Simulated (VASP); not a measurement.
# KNaICl (P4mm) in VASP: a series of runs, part 2 of 2

VASP 6.6.1.

**3. Single point, PBEsol (atoms displaced along a vibrational mode, the cell strained)**

Contents of INCAR:

```
SYSTEM = KNaICl
PREC = Accurate ; ENCUT = 500
EDIFF = 1E-6 ; ISMEAR = 0
SIGMA = 0.05 ; LREAL = .FALSE.
LASPH = .TRUE. ; NELM = 120
ALGO = Normal ; ISIF = 2
LWAVE = .FALSE. ; LCHARG = .FALSE.
GGA = PS ; NBANDS = 23
GGA_COMPAT = .FALSE.
```

Contents of KPOINTS:

```
Automatic mesh
0
G
  4 4 2
  0 0 0
```

Contents of POSCAR:

```
KNaICl
1.0
    4.6031460907      0.0000000000      0.0000000000
    0.0000000000      4.6031460907      0.0000000000
    0.0000000000      0.0000000000      6.6848318089
K Na I Cl
1 1 1 1
Direct
    0.5000000000      0.5000000000      0.4997538178
    0.0000000000      0.0000000000     -0.0837717412
    0.5000000000      0.5000000000      0.0020997867
    0.0000000000      0.0000000000      0.5470816923
```

Potentials or basis: VASP PAW PBE potentials, release 64 (K_sv, Na_pv, I, Cl).

Command:

```sh
cat potpaw_PBE.64/K_sv/POTCAR potpaw_PBE.64/Na_pv/POTCAR potpaw_PBE.64/I/POTCAR potpaw_PBE.64/Cl/POTCAR > POTCAR
mpirun -np 1 vasp_std > vasp.out
```

OUTCAR:

```text
SYSTEM = KNaICl
   PREC = Accurate
   ENCUT = 500
   EDIFF = 1E-6
   ISMEAR = 0
   LREAL = .FALSE.
   LASPH = .TRUE.
   NELM = 120
   ISIF = 2
   GGA = PS

 ion  position               nearest neighbor table
   1  0.500  0.500  0.500-   3 3.33   3 3.36
   2  0.000  0.000  0.916-   4 2.47
   3  0.500  0.500  0.002-   1 3.33   1 3.36
   4  0.000  0.000  0.547-   2 2.47

  LATTYP: Found a simple tetragonal cell.
 ALAT       =     4.6031460907
 C/A-ratio  =     1.4522310779

  Lattice vectors:

 A1 = (   4.6031460907,   0.0000000000,   0.0000000000)
 A2 = (   0.0000000000,   4.6031460907,   0.0000000000)
 A3 = (   0.0000000000,   0.0000000000,   6.6848318089)

Analysis of symmetry for initial positions (statically):
=====================================================================
 Subroutine PRICEL returns:
 Original cell was already a primitive cell.

 Routine SETGRP: Setting up the symmetry group for a
 simple tetragonal supercell.

 Subroutine GETGRP returns: Found  8 space group operations
 (whereof  8 operations were pure point group operations)
 out of a pool of 16 trial point group operations.

The static configuration has the point symmetry C_4v.

Analysis of symmetry for dynamics (positions and initial velocities):
=====================================================================
 Subroutine PRICEL returns:
 Original cell was already a primitive cell.

 Routine SETGRP: Setting up the symmetry group for a
 simple tetragonal supercell.

 Subroutine GETGRP returns: Found  8 space group operations
 (whereof  8 operations were pure point group operations)
 out of a pool of 16 trial point group operations.

The dynamic configuration has the point symmetry C_4v.

 Subroutine INISYM returns: Found  8 space group operations
 (whereof  8 operations are pure point group operations),
 and found     1 'primitive' translations

----------------------------------------------------------------------------------------

                                     Primitive cell

  volume of cell :     141.6446

  direct lattice vectors                    reciprocal lattice vectors
     4.603146091  0.000000000  0.000000000     0.217242725  0.000000000  0.000000000
     0.000000000  4.603146091  0.000000000     0.000000000  0.217242725  0.000000000
     0.000000000  0.000000000  6.684831809     0.000000000  0.000000000  0.149592395

  length of vectors
     4.603146091  4.603146091  6.684831809     0.217242725  0.217242725  0.149592395

  position of ions in fractional coordinates (direct lattice)
     0.500000000  0.500000000  0.499753818
     0.000000000  0.000000000  0.916228259
     0.500000000  0.500000000  0.002099787
     0.000000000  0.000000000  0.547081692

  ion indices of the primitive-cell ions
   primitive index   ion index
                 1           1
                 2           2
                 3           3
                 4           4

----------------------------------------------------------------------------------------

 KPOINTS: Automatic mesh

Automatic generation of k-mesh.
 Grid dimensions read from file:
 generate k-points for:    4    4    2

 Generating k-lattice:

  Cartesian coordinates                     Fractional coordinates (reciprocal lattice)
     0.054310681  0.000000000  0.000000000     0.250000000  0.000000000  0.000000000
     0.000000000  0.054310681  0.000000000     0.000000000  0.250000000  0.000000000
     0.000000000  0.000000000  0.074796197     0.000000000  0.000000000  0.500000000

  Length of vectors
     0.054310681  0.054310681  0.074796197

  Shift w.r.t. Gamma in fractional coordinates (k-lattice)
     0.000000000  0.000000000  0.000000000

 Subroutine IBZKPT returns following result:
 ===========================================

 Found     12 irreducible k-points:

 Following reciprocal coordinates:
            Coordinates               Weight
  0.000000  0.000000  0.000000      1.000000
  0.250000  0.000000  0.000000      4.000000
  0.500000  0.000000  0.000000      2.000000
  0.250000  0.250000  0.000000      4.000000
  0.500000  0.250000  0.000000      4.000000
  0.500000  0.500000  0.000000      1.000000
  0.000000  0.000000  0.500000      1.000000
  0.250000  0.000000  0.500000      4.000000
  0.500000  0.000000  0.500000      2.000000
  0.250000  0.250000  0.500000      4.000000
  0.500000  0.250000  0.500000      4.000000
  0.500000  0.500000  0.500000      1.000000
   k-points           NKPTS =     12   k-points in BZ     NKDIM =     12   number of bands    NBANDS=     23
   number of dos      NEDOS =    301   number of ions     NIONS =      4
   total plane-waves  NPLWV =  64800
   dimension x,y,z NGX =    36 NGY =   36 NGZ =   50
   dimension x,y,z NGXF=    72 NGYF=   72 NGZF=  100
   ions per type =               1   1   1   1
   NGX,Y,Z   is equivalent  to a cutoff of  13.00, 13.00, 12.43 a.u.
   NGXF,Y,Z  is equivalent  to a cutoff of  26.00, 26.00, 24.87 a.u.
 SYSTEM =  KNaICl
   PREC   = accura    normal or accurate (medium, high low for compatibility)
   ISTART =      0    job   : 0-new  1-cont  2-samecut
   ICHARG =      2    charge: 1-file 2-atom 10-const
   ISPIN  =      1    spin polarized calculation?
   LNONCOLLINEAR =      F non collinear calculations
   LSORBIT =      F    spin-orbit coupling
   LASPH  =      T    aspherical Exc in radial PAW
   ENCUT  =  500.0 eV  36.75 Ry    6.06 a.u.   8.39  8.39 12.19*2*pi/ulx,y,z
   NELM   =    120;   NELMIN=  2; NELMDL= -5     # of ELM steps
   EDIFF  = 0.1E-05   stopping-criterion for ELM
   LREAL  =      F    real-space projection
   EDIFFG = 0.1E-04   stopping-criterion for IOM
   NSW    =      0    number of steps for IOM
   IBRION =     -1    ionic relax: 0-MD 1-quasi-New 2-CG
   NFREE  =      0    steps in history (QN), initial steepest desc. (CG)
   ISIF   =      2    stress and relaxation
   ISYM   =      2    0-nonsym 1-usesym 2-fastsym
   POTIM  = 0.5000    time-step for ionic-motion
   TEBEG  =    0.0;   TEEND  =   0.0 temperature during run
   PSTRESS=    0.0 pullay stress
   NELECT =      30.0000    total number of electrons
   NUPDOWN=      -1.0000    fix difference up-down
   EMIN   =  10.00;   EMAX   =-10.00  energy-range for DOS
   EFERMI =   0.00;   METHOD = LEGACY
   ISMEAR =     0;   SIGMA  =   0.05  broadening in eV -4-tet -1-fermi 0-gaus
   EFERMI_NEDOS =   21; number of points for ismear=-14 and -15
   IALGO  =     38    algorithm
   IMIX   =      4    mixing-type and parameters
     AMIX     =   0.40;   BMIX     =  1.00
     AMIX_MAG =   1.60;   BMIX_MAG =  1.00
  volume/ion in A,a.u.               =      35.41       238.97
  Fermi-wavevector in a.u.,A,eV,Ry     =   0.975847  1.844084 12.956531  0.952278
  Thomas-Fermi vector in A             =   2.106419
   LORBIT       =      0    0 simple, 1 ext, 2 COOP (PROOUT), +10 PAW based schemes
   GGA     = PS    functional components
   LHFCALC =     F    Hartree Fock is set to
   AEXX    =    0.0000 exact exchange contribution
   IVDW    =     0    specifies the selected vdW correction
   LEPSILON=     F    determine dielectric tensor
   LRPA    =     F    only Hartree local field effects (RPA)
 non-spin polarized calculation
 Gauss-broadening in eV      SIGMA  =   0.05
  energy-cutoff  :      500.00
  volume of cell :      141.64
 maximum number of plane-waves:      3637
 NGX is ok and might be reduce to    36
   NGX = 17   NGY = 17   NGZ = 25

 number of electron      30.0000011 magnetization

 Free energy of the ion-electron system (eV)
  ---------------------------------------------------
  ext. energy  EPLUGINS =         0.00000000
  ---------------------------------------------------
  free energy    TOTEN  =       -12.45887549 eV

  energy without entropy =      -12.45887549  energy(sigma->0) =      -12.45887549

 E-fermi :  -0.4342     XC(G=0):  -7.3729

 val. band max:       -0.7617508139   @ k =   0.5000   0.0000   0.0000
 cond. band min:       3.0459377541   @ k =   0.0000   0.0000   0.0000
 fundamental gap:      3.8076885680
 Fermi energy:        -0.4342254218

 k-point     1 :       0.0000    0.0000    0.0000
  band No.  band energies     occupation
      1     -28.7321      2.00000
      2     -22.6435      2.00000
      3     -22.6435      2.00000
      4     -22.6432      2.00000
      5     -13.4552      2.00000
      6     -12.3580      2.00000
[... 301 lines left out ...]
     22       7.6842      0.00000
     23       9.0089      0.00000

------------------------ aborting loop because EDIFF is reached ----------------------------------------

  FORCE on cell =-STRESS in cart. coord.  units (eV):
  Direction    XX          YY          ZZ          XY          YZ          ZX
  --------------------------------------------------------------------------------------
  -------------------------------------------------------------------------------------
  Total       -1.2047831     -1.2047831      2.1921084      0.0000000      0.0000000      0.0000000
  in kB      -13.6276026    -13.6276026     24.7954852      0.0000000      0.0000000      0.0000000
  external PRESSURE =      -0.8199067 kB  Pullay stress =       0.0000000 kB

 VOLUME and BASIS-vectors are now :
 -----------------------------------------------------------------------------
  energy-cutoff  :      500.00
  volume of cell :      141.64
      direct lattice vectors                 reciprocal lattice vectors
     4.603146091  0.000000000  0.000000000     0.217242725  0.000000000  0.000000000
     0.000000000  4.603146091  0.000000000     0.000000000  0.217242725  0.000000000
     0.000000000  0.000000000  6.684831809     0.000000000  0.000000000  0.149592395

 POSITION                                       TOTAL-FORCE (eV/Angst)
 -----------------------------------------------------------------------------------
      2.30157      2.30157      3.34077        -0.000000      0.000000      0.020752
      0.00000      0.00000      6.12483        -0.000000     -0.000000      0.589249
      2.30157      2.30157      0.01404        -0.000000     -0.000000     -0.035305
      0.00000      0.00000      3.65715         0.000000     -0.000000     -0.574697
 -----------------------------------------------------------------------------------
    total drift:                                0.000000      0.000000     -0.000801

  FREE ENERGIE OF THE ION-ELECTRON SYSTEM (eV)
  ---------------------------------------------------
  free  energy   TOTEN  =       -12.4588754883 eV

  energy  without entropy=      -12.4588754883  energy(sigma->0) =      -12.45887549
```

Run time: 42 s. Hardware: 1 thread of Intel Xeon 8481C, shared host; peak memory 0.26 GiB.

Results:

```
Free energy            : -12.4589 eV
Pressure               : -0.1 GPa
Largest force          : 0.589 eV/Å
Band gap on the k mesh : 3.81 eV (least direct gap 3.87 eV)
```

Forces on the atoms (eV/Å):
```
K    0.000  0.000  0.021
Na   0.000  0.000  0.589
I    0.000  0.000 -0.035
Cl   0.000  0.000 -0.575
```

Stress tensor (GPa, compression positive):
```
-1.36  0.00  0.00
 0.00 -1.36  0.00
 0.00  0.00  2.48
```

Caveat: the k points lie up to 0.47 Å⁻¹ apart; the cell differs from its parent crystal (atoms displaced along a vibrational mode, the cell strained); the PAW data sets were made with another functional, which shifts forces and pressure a little; spin-orbit coupling is left out, which moves the levels of the heavy elements. A k mesh can miss the band edges.
